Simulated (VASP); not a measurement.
# LaBi3 (Pm-3m) in VASP: notebook

The runs below take LaBi3 through single point, with PBEsol.

Program: VASP 6.6.1. These are calculated values, not measurements. Logs are shortened: lines on timing, memory, paths and dates and some standing lists are left out, and cuts for length are marked.

## (1) The cell of the first run

The structure is cubic, space group Pm-3m (No. 221). Conventional cell: a = 5.053 Å, b = 5.053 Å, c = 5.053 Å, α = 90.00°, β = 90.00°, γ = 90.00°. Within 4.7 Å of La (site symmetry m-3m) lie 12 Bi at 3.57 Å. Bi (site symmetry 4/mmm) has 4 La at 3.57 Å and 8 Bi at 3.57 Å within 4.7 Å.

## (2) Single point, PBEsol

INCAR

```
  ALGO = Normal
  EDIFF = 1E-6
  ENCUT = 520
  GGA = PS
  ISIF = 2
  ISMEAR = -1
  LASPH = T
  LCHARG = T
  LELF = T
  LREAL = F
  LVHAR = T
  LWAVE = F
  NBANDS = 36
  NELM = 60
  PREC = Accurate
  SIGMA = 0.15
```

KPOINTS

```
k-points
0
Gamma
  5 5 5
```

POSCAR

```
LaBi3
1.0
    5.0531783577      0.0000000000      0.0000000000
    0.0000000000      5.0531783577      0.0000000000
    0.0000000000      0.0000000000      5.0531783577
La Bi
1 3
Direct
    0.0000000000      0.0000000000      0.0000000000
    0.5000000000      0.0000000000      0.5000000000
    0.0000000000      0.5000000000      0.5000000000
    0.5000000000      0.5000000000      0.0000000000
```

Potentials or basis: VASP PAW PBE potentials, release 64 (La, Bi_d).

On the command line:

```
> cat potpaw_PBE.64/La/POTCAR potpaw_PBE.64/Bi_d/POTCAR > POTCAR
> mpirun -np 1 vasp_std > vasp.out
```

OUTCAR:

```text
EDIFF = 1E-6
   ENCUT = 520
   GGA = PS
   ISIF = 2
   ISMEAR = -1
   LASPH = T
   LREAL = F
   NELM = 60
   PREC = Accurate

 ion  position               nearest neighbor table
   1  0.000  0.000  0.000-   2 3.57   3 3.57   4 3.57   2 3.57   3 3.57   3 3.57   4 3.57   3 3.57
                             2 3.57   4 3.57   2 3.57   4 3.57
   2  0.500  0.000  0.500-   1 3.57   3 3.57   4 3.57   1 3.57   4 3.57   3 3.57   4 3.57   4 3.57
                             1 3.57   3 3.57   1 3.57   3 3.57
   3  0.000  0.500  0.500-   1 3.57   2 3.57   4 3.57   1 3.57   4 3.57   1 3.57   2 3.57   1 3.57
                             2 3.57   4 3.57   4 3.57   2 3.57
   4  0.500  0.500  0.000-   1 3.57   2 3.57   3 3.57   2 3.57   3 3.57   1 3.57   2 3.57   2 3.57
                             1 3.57   3 3.57   3 3.57   1 3.57

  LATTYP: Found a simple cubic cell.
 ALAT       =     5.0531783577

  Lattice vectors:

 A1 = (   5.0531783577,   0.0000000000,   0.0000000000)
 A2 = (   0.0000000000,   5.0531783577,   0.0000000000)
 A3 = (   0.0000000000,   0.0000000000,   5.0531783577)

Analysis of symmetry for initial positions (statically):
=====================================================================
 Subroutine PRICEL returns:
 Original cell was already a primitive cell.

 Routine SETGRP: Setting up the symmetry group for a
 simple cubic supercell.

 Subroutine GETGRP returns: Found 48 space group operations
 (whereof 48 operations were pure point group operations)
 out of a pool of 48 trial point group operations.

The static configuration has the point symmetry O_h .

Analysis of symmetry for dynamics (positions and initial velocities):
=====================================================================
 Subroutine PRICEL returns:
 Original cell was already a primitive cell.

 Routine SETGRP: Setting up the symmetry group for a
 simple cubic supercell.

 Subroutine GETGRP returns: Found 48 space group operations
 (whereof 48 operations were pure point group operations)
 out of a pool of 48 trial point group operations.

The dynamic configuration has the point symmetry O_h .

 Subroutine INISYM returns: Found 48 space group operations
 (whereof 48 operations are pure point group operations),
 and found     1 'primitive' translations

----------------------------------------------------------------------------------------

[... 79 lines left out ...]
   ENCUT  =  520.0 eV  38.22 Ry    6.18 a.u.   9.40  9.40  9.40*2*pi/ulx,y,z
   NELM   =     60;   NELMIN=  2; NELMDL= -5     # of ELM steps
   EDIFF  = 0.1E-05   stopping-criterion for ELM
   LREAL  =      F    real-space projection
   EDIFFG = 0.1E-04   stopping-criterion for IOM
   NSW    =      0    number of steps for IOM
   IBRION =     -1    ionic relax: 0-MD 1-quasi-New 2-CG
   NFREE  =      0    steps in history (QN), initial steepest desc. (CG)
   ISIF   =      2    stress and relaxation
   ISYM   =      2    0-nonsym 1-usesym 2-fastsym
   POTIM  = 0.5000    time-step for ionic-motion
   TEBEG  =    0.0;   TEEND  =   0.0 temperature during run
   PSTRESS=    0.0 pullay stress
   NELECT =      56.0000    total number of electrons
   NUPDOWN=      -1.0000    fix difference up-down
   EMIN   =  10.00;   EMAX   =-10.00  energy-range for DOS
   EFERMI =   0.00;   METHOD = LEGACY
   ISMEAR =    -1;   SIGMA  =   0.15  broadening in eV -4-tet -1-fermi 0-gaus
   EFERMI_NEDOS =   21; number of points for ismear=-14 and -15
   IALGO  =     38    algorithm
   IMIX   =      4    mixing-type and parameters
     AMIX     =   0.40;   BMIX     =  1.00
     AMIX_MAG =   1.60;   BMIX_MAG =  1.00
  volume/ion in A,a.u.               =      32.26       217.69
  Fermi-wavevector in a.u.,A,eV,Ry     =   1.239480  2.342278 20.902778  1.536311
  Thomas-Fermi vector in A             =   2.373961
   LORBIT       =      0    0 simple, 1 ext, 2 COOP (PROOUT), +10 PAW based schemes
   GGA     = PS    functional components
   LHFCALC =     F    Hartree Fock is set to
   AEXX    =    0.0000 exact exchange contribution
   IVDW    =     0    specifies the selected vdW correction
   LEPSILON=     F    determine dielectric tensor
   LRPA    =     F    only Hartree local field effects (RPA)
 non-spin polarized calculation
  energy-cutoff  :      520.00
  volume of cell :      129.03
 maximum number of plane-waves:      3499
 NGX is ok and might be reduce to    40
   NGX = 19   NGY = 19   NGZ = 19

 number of electron      56.0000034 magnetization

 Free energy of the ion-electron system (eV)
  ---------------------------------------------------
  ext. energy  EPLUGINS =         0.00000000
  ---------------------------------------------------
  free energy    TOTEN  =       -20.68783755 eV

  energy without entropy =      -20.52243180  energy(sigma->0) =      -20.60513467

 E-fermi :   7.8906     XC(G=0): -10.2521

 val. band max:        7.7778605590   @ k =   0.0000   0.0000   0.0000
 cond. band min:       7.9028058744   @ k =   0.4000   0.4000   0.2000
 fundamental gap:      0.1249453153
 Fermi energy:         7.8905853672

 k-point     1 :       0.0000    0.0000    0.0000
  band No.  band energies     occupation
      1     -25.2870      2.00000
      2     -14.8120      2.00000
      3     -14.8060      2.00000
      4     -14.8060      2.00000
      5     -14.8060      2.00000
      6     -14.7061      2.00000
[... 379 lines left out ...]
     35       9.7757      0.00001
     36       9.9273      0.00000

------------------------ aborting loop because EDIFF is reached ----------------------------------------

  FORCE on cell =-STRESS in cart. coord.  units (eV):
  Direction    XX          YY          ZZ          XY          YZ          ZX
  --------------------------------------------------------------------------------------
  -------------------------------------------------------------------------------------
  Total       -2.8637858     -2.8637858     -2.8637858     -0.0000000     -0.0000000     -0.0000000
  in kB      -35.5596300    -35.5596300    -35.5596300     -0.0000000     -0.0000000     -0.0000000
  external PRESSURE =     -35.5596300 kB  Pullay stress =       0.0000000 kB

 VOLUME and BASIS-vectors are now :
 -----------------------------------------------------------------------------
  energy-cutoff  :      520.00
  volume of cell :      129.03
      direct lattice vectors                 reciprocal lattice vectors
     5.053178358  0.000000000  0.000000000     0.197895251  0.000000000  0.000000000
     0.000000000  5.053178358  0.000000000     0.000000000  0.197895251  0.000000000
     0.000000000  0.000000000  5.053178358     0.000000000  0.000000000  0.197895251

 POSITION                                       TOTAL-FORCE (eV/Angst)
 -----------------------------------------------------------------------------------
      0.00000      0.00000      0.00000         0.000000      0.000000      0.000000
      2.52659      0.00000      2.52659         0.000000      0.000000      0.000000
      0.00000      2.52659      2.52659         0.000000      0.000000      0.000000
      2.52659      2.52659      0.00000         0.000000      0.000000      0.000000
 -----------------------------------------------------------------------------------
    total drift:                               -0.000000     -0.000000     -0.000000

  FREE ENERGIE OF THE ION-ELECTRON SYSTEM (eV)
  ---------------------------------------------------
  free  energy   TOTEN  =       -20.6878375494 eV

  energy  without entropy=      -20.5224317981  energy(sigma->0) =      -20.60513467
```

stdout:

```text
POSCAR found type information on POSCAR LaBi
 POSCAR found :  2 types and       4 ions
 scaLAPACK will be used
 -----------------------------------------------------------------------------
|                                                                             |
|                                                                             |
|     You enforced a specific xc type in the INCAR file but a different       |
|     I HOPE YOU KNOW WHAT YOU ARE DOING!                                     |
|                                                                             |
 -----------------------------------------------------------------------------

 LDA part: xc-table for (Slater+PW92), standard interpolation
 POSCAR, INCAR and KPOINTS ok, starting setup
 FFT: planning ... GRIDC
 FFT: planning ... GRID_SOFT
 FFT: planning ... GRID
 WAVECAR not read
 entering main loop
```

Wall time 61 s (1 thread of Intel Xeon Platinum 8275CL at 3.00GHz (Skylake/Cascade Lake), shared host); peak memory 0.26 GiB.

Results:

```
Free energy            : -20.6878 eV
Pressure               : -3.6 GPa
Band gap on the k mesh : zero (bands 28 and 29 overlap by 1.44 eV)
```

Caveat: the cell stands under tension; the PAW data sets were made with another functional, which shifts forces and pressure a little; spin-orbit coupling is left out, which moves the levels of the heavy elements.

## (3) Single point, PBEsol

This run uses another cell than the first one, of 33.04 Å³/atom.

INCAR

```
SYSTEM = LaBi3
PREC     = Accurate       ! precision mode
ENCUT    = 520            ! plane-wave cutoff, eV
EDIFF    = 1E-7           ! SCF threshold, eV
ISMEAR   = -1             ! smearing method
SIGMA    = 0.15           ! smearing width, eV
LREAL    = .FALSE.        ! projectors in reciprocal space
LASPH    = .TRUE.         ! aspherical terms in the spheres
NELM     = 80             ! most SCF steps
ALGO     = Normal         ! electronic algorithm
ISIF     = 2              ! what is computed and relaxed
LWAVE    = .FALSE.        ! write WAVECAR
LCHARG   = .FALSE.        ! write CHGCAR
GGA      = PS             ! functional
NBANDS   = 36             ! bands
```

KPOINTS

```
regular mesh
0
G
  5 5 5
  0 0 0
```

POSCAR

```
LaBi3
1.0
    5.0939315560      0.0000000000      0.0000000000
    0.0000000000      5.0939315560      0.0000000000
    0.0000000000      0.0000000000      5.0939315560
La Bi
1 3
Direct
    0.0000000000      0.0000000000      0.0000000000
    0.5000000000      0.0000000000      0.5000000000
    0.0000000000      0.5000000000      0.5000000000
    0.5000000000      0.5000000000      0.0000000000
```

Potentials or basis: VASP PAW PBE potentials, release 64 (La, Bi_d).

On the command line:

```
> cat potpaw_PBE.64/La/POTCAR potpaw_PBE.64/Bi_d/POTCAR > POTCAR
> mpirun -np 1 vasp_std > vasp.out
```

OUTCAR:

```text
SYSTEM = LaBi3
   PREC = Accurate
   ENCUT = 520
   EDIFF = 1E-7
   ISMEAR = -1
   LREAL = .FALSE.
   LASPH = .TRUE.
   NELM = 80
   ISIF = 2
   GGA = PS

 ion  position               nearest neighbor table
   1  0.000  0.000  0.000-   2 3.60   3 3.60   4 3.60   2 3.60   3 3.60   3 3.60   4 3.60   3 3.60
                             2 3.60   4 3.60   2 3.60   4 3.60
   2  0.500  0.000  0.500-   1 3.60   3 3.60   4 3.60   1 3.60   4 3.60   3 3.60   4 3.60   4 3.60
                             1 3.60   3 3.60   1 3.60   3 3.60
   3  0.000  0.500  0.500-   1 3.60   2 3.60   4 3.60   1 3.60   4 3.60   1 3.60   2 3.60   1 3.60
                             2 3.60   4 3.60   4 3.60   2 3.60
   4  0.500  0.500  0.000-   1 3.60   2 3.60   3 3.60   2 3.60   3 3.60   1 3.60   2 3.60   2 3.60
                             1 3.60   3 3.60   3 3.60   1 3.60

  LATTYP: Found a simple cubic cell.
 ALAT       =     5.0939315560

  Lattice vectors:

 A1 = (   5.0939315560,   0.0000000000,   0.0000000000)
 A2 = (   0.0000000000,   5.0939315560,   0.0000000000)
 A3 = (   0.0000000000,   0.0000000000,   5.0939315560)

Analysis of symmetry for initial positions (statically):
=====================================================================
 Subroutine PRICEL returns:
 Original cell was already a primitive cell.

 Routine SETGRP: Setting up the symmetry group for a
 simple cubic supercell.

 Subroutine GETGRP returns: Found 48 space group operations
 (whereof 48 operations were pure point group operations)
 out of a pool of 48 trial point group operations.

The static configuration has the point symmetry O_h .

Analysis of symmetry for dynamics (positions and initial velocities):
=====================================================================
 Subroutine PRICEL returns:
 Original cell was already a primitive cell.

 Routine SETGRP: Setting up the symmetry group for a
 simple cubic supercell.

 Subroutine GETGRP returns: Found 48 space group operations
 (whereof 48 operations were pure point group operations)
 out of a pool of 48 trial point group operations.

The dynamic configuration has the point symmetry O_h .

 Subroutine INISYM returns: Found 48 space group operations
 (whereof 48 operations are pure point group operations),
 and found     1 'primitive' translations

----------------------------------------------------------------------------------------

                                     Primitive cell

  volume of cell :     132.1780

  direct lattice vectors                    reciprocal lattice vectors
     5.093931556  0.000000000  0.000000000     0.196312021  0.000000000  0.000000000
     0.000000000  5.093931556  0.000000000     0.000000000  0.196312021  0.000000000
     0.000000000  0.000000000  5.093931556     0.000000000  0.000000000  0.196312021

  length of vectors
     5.093931556  5.093931556  5.093931556     0.196312021  0.196312021  0.196312021

  position of ions in fractional coordinates (direct lattice)
     0.000000000  0.000000000  0.000000000
     0.500000000  0.000000000  0.500000000
     0.000000000  0.500000000  0.500000000
     0.500000000  0.500000000  0.000000000

  ion indices of the primitive-cell ions
   primitive index   ion index
                 1           1
                 2           2
[... 27 lines left out ...]
 Found     10 irreducible k-points:

 Following reciprocal coordinates:
            Coordinates               Weight
  0.000000  0.000000  0.000000      1.000000
  0.200000  0.000000  0.000000      6.000000
  0.400000  0.000000  0.000000      6.000000
  0.200000  0.200000  0.000000     12.000000
  0.400000  0.200000  0.000000     24.000000
  0.400000  0.400000  0.000000     12.000000
  0.200000  0.200000  0.200000      8.000000
  0.400000  0.200000  0.200000     24.000000
  0.400000  0.400000  0.200000     24.000000
  0.400000  0.400000  0.400000      8.000000
   k-points           NKPTS =     10   k-points in BZ     NKDIM =     10   number of bands    NBANDS=     36
   number of dos      NEDOS =    301   number of ions     NIONS =      4
   total plane-waves  NPLWV =  64000
   dimension x,y,z NGX =    40 NGY =   40 NGZ =   40
   dimension x,y,z NGXF=    80 NGYF=   80 NGZF=   80
   ions per type =               1   3
   NGX,Y,Z   is equivalent  to a cutoff of  13.05, 13.05, 13.05 a.u.
   NGXF,Y,Z  is equivalent  to a cutoff of  26.11, 26.11, 26.11 a.u.
 SYSTEM =  LaBi3
   PREC   = accura    normal or accurate (medium, high low for compatibility)
   ISTART =      0    job   : 0-new  1-cont  2-samecut
   ICHARG =      2    charge: 1-file 2-atom 10-const
   ISPIN  =      1    spin polarized calculation?
   LNONCOLLINEAR =      F non collinear calculations
   LSORBIT =      F    spin-orbit coupling
   LASPH  =      T    aspherical Exc in radial PAW
   ENCUT  =  520.0 eV  38.22 Ry    6.18 a.u.   9.47  9.47  9.47*2*pi/ulx,y,z
   NELM   =     80;   NELMIN=  2; NELMDL= -5     # of ELM steps
   EDIFF  = 0.1E-06   stopping-criterion for ELM
   LREAL  =      F    real-space projection
   EDIFFG = 0.1E-05   stopping-criterion for IOM
   NSW    =      0    number of steps for IOM
   IBRION =     -1    ionic relax: 0-MD 1-quasi-New 2-CG
   NFREE  =      0    steps in history (QN), initial steepest desc. (CG)
   ISIF   =      2    stress and relaxation
   ISYM   =      2    0-nonsym 1-usesym 2-fastsym
   POTIM  = 0.5000    time-step for ionic-motion
   TEBEG  =    0.0;   TEEND  =   0.0 temperature during run
   PSTRESS=    0.0 pullay stress
   NELECT =      56.0000    total number of electrons
   NUPDOWN=      -1.0000    fix difference up-down
   EMIN   =  10.00;   EMAX   =-10.00  energy-range for DOS
   EFERMI =   0.00;   METHOD = LEGACY
   ISMEAR =    -1;   SIGMA  =   0.15  broadening in eV -4-tet -1-fermi 0-gaus
   EFERMI_NEDOS =   21; number of points for ismear=-14 and -15
   IALGO  =     38    algorithm
   IMIX   =      4    mixing-type and parameters
     AMIX     =   0.40;   BMIX     =  1.00
     AMIX_MAG =   1.60;   BMIX_MAG =  1.00
  volume/ion in A,a.u.               =      33.04       223.00
  Fermi-wavevector in a.u.,A,eV,Ry     =   1.229564  2.323539 20.569657  1.511827
  Thomas-Fermi vector in A             =   2.364446
   LORBIT       =      0    0 simple, 1 ext, 2 COOP (PROOUT), +10 PAW based schemes
   GGA     = PS    functional components
   LHFCALC =     F    Hartree Fock is set to
   AEXX    =    0.0000 exact exchange contribution
   IVDW    =     0    specifies the selected vdW correction
   LEPSILON=     F    determine dielectric tensor
   LRPA    =     F    only Hartree local field effects (RPA)
 non-spin polarized calculation
  energy-cutoff  :      520.00
  volume of cell :      132.18
 maximum number of plane-waves:      3587
 NGX is ok and might be reduce to    40
   NGX = 19   NGY = 19   NGZ = 19

 number of electron      56.0000016 magnetization

 Free energy of the ion-electron system (eV)
  ---------------------------------------------------
  ext. energy  EPLUGINS =         0.00000000
  ---------------------------------------------------
  free energy    TOTEN  =       -20.60936048 eV

  energy without entropy =      -20.44061518  energy(sigma->0) =      -20.52498783

 E-fermi :   7.6082     XC(G=0): -10.1410

 val. band max:        7.5094391810   @ k =   0.0000   0.0000   0.0000
 cond. band min:       7.6099089614   @ k =   0.4000   0.4000   0.2000
 fundamental gap:      0.1004697804
 Fermi energy:         7.6082177159

 k-point     1 :       0.0000    0.0000    0.0000
  band No.  band energies     occupation
      1     -25.6230      2.00000
      2     -15.0708      2.00000
      3     -15.0629      2.00000
      4     -15.0629      2.00000
      5     -15.0629      2.00000
      6     -14.9737      2.00000
[... 379 lines left out ...]
     35       9.4240      0.00001
     36       9.5859      0.00000

------------------------ aborting loop because EDIFF is reached ----------------------------------------

  FORCE on cell =-STRESS in cart. coord.  units (eV):
  Direction    XX          YY          ZZ          XY          YZ          ZX
  --------------------------------------------------------------------------------------
  -------------------------------------------------------------------------------------
  Total       -3.7450551     -3.7450551     -3.7450551      0.0000000     -0.0000000      0.0000000
  in kB      -45.3951519    -45.3951519    -45.3951519      0.0000000     -0.0000000      0.0000000
  external PRESSURE =     -45.3951519 kB  Pullay stress =       0.0000000 kB

 VOLUME and BASIS-vectors are now :
 -----------------------------------------------------------------------------
  energy-cutoff  :      520.00
  volume of cell :      132.18
      direct lattice vectors                 reciprocal lattice vectors
     5.093931556  0.000000000  0.000000000     0.196312021  0.000000000  0.000000000
     0.000000000  5.093931556  0.000000000     0.000000000  0.196312021  0.000000000
     0.000000000  0.000000000  5.093931556     0.000000000  0.000000000  0.196312021

 POSITION                                       TOTAL-FORCE (eV/Angst)
 -----------------------------------------------------------------------------------
      0.00000      0.00000      0.00000         0.000000      0.000000      0.000000
      2.54697      0.00000      2.54697         0.000000      0.000000      0.000000
      0.00000      2.54697      2.54697         0.000000      0.000000      0.000000
      2.54697      2.54697      0.00000         0.000000      0.000000      0.000000
 -----------------------------------------------------------------------------------
    total drift:                               -0.000000     -0.000000     -0.000000

  FREE ENERGIE OF THE ION-ELECTRON SYSTEM (eV)
  ---------------------------------------------------
  free  energy   TOTEN  =       -20.6093604827 eV

  energy  without entropy=      -20.4406151816  energy(sigma->0) =      -20.52498783
```

It took 71 s on 1 thread of Intel Xeon Platinum 8275CL at 3.00GHz (Skylake/Cascade Lake), shared host; peak memory 0.26 GiB.

Results:

| Item | Value |
| --- | --- |
| Free energy | -20.6094 eV |
| Pressure | -4.5 GPa |
| Band gap on the k mesh | zero (bands 28 and 29 overlap by 1.38 eV) |

Caveat: the cell stands under tension; the PAW data sets were made with another functional, which shifts forces and pressure a little; spin-orbit coupling is left out, which moves the levels of the heavy elements.

(Part 1 of 2 ends here.)

The gap in the log of VASP goes by the Fermi energy; the results here count the filled bands.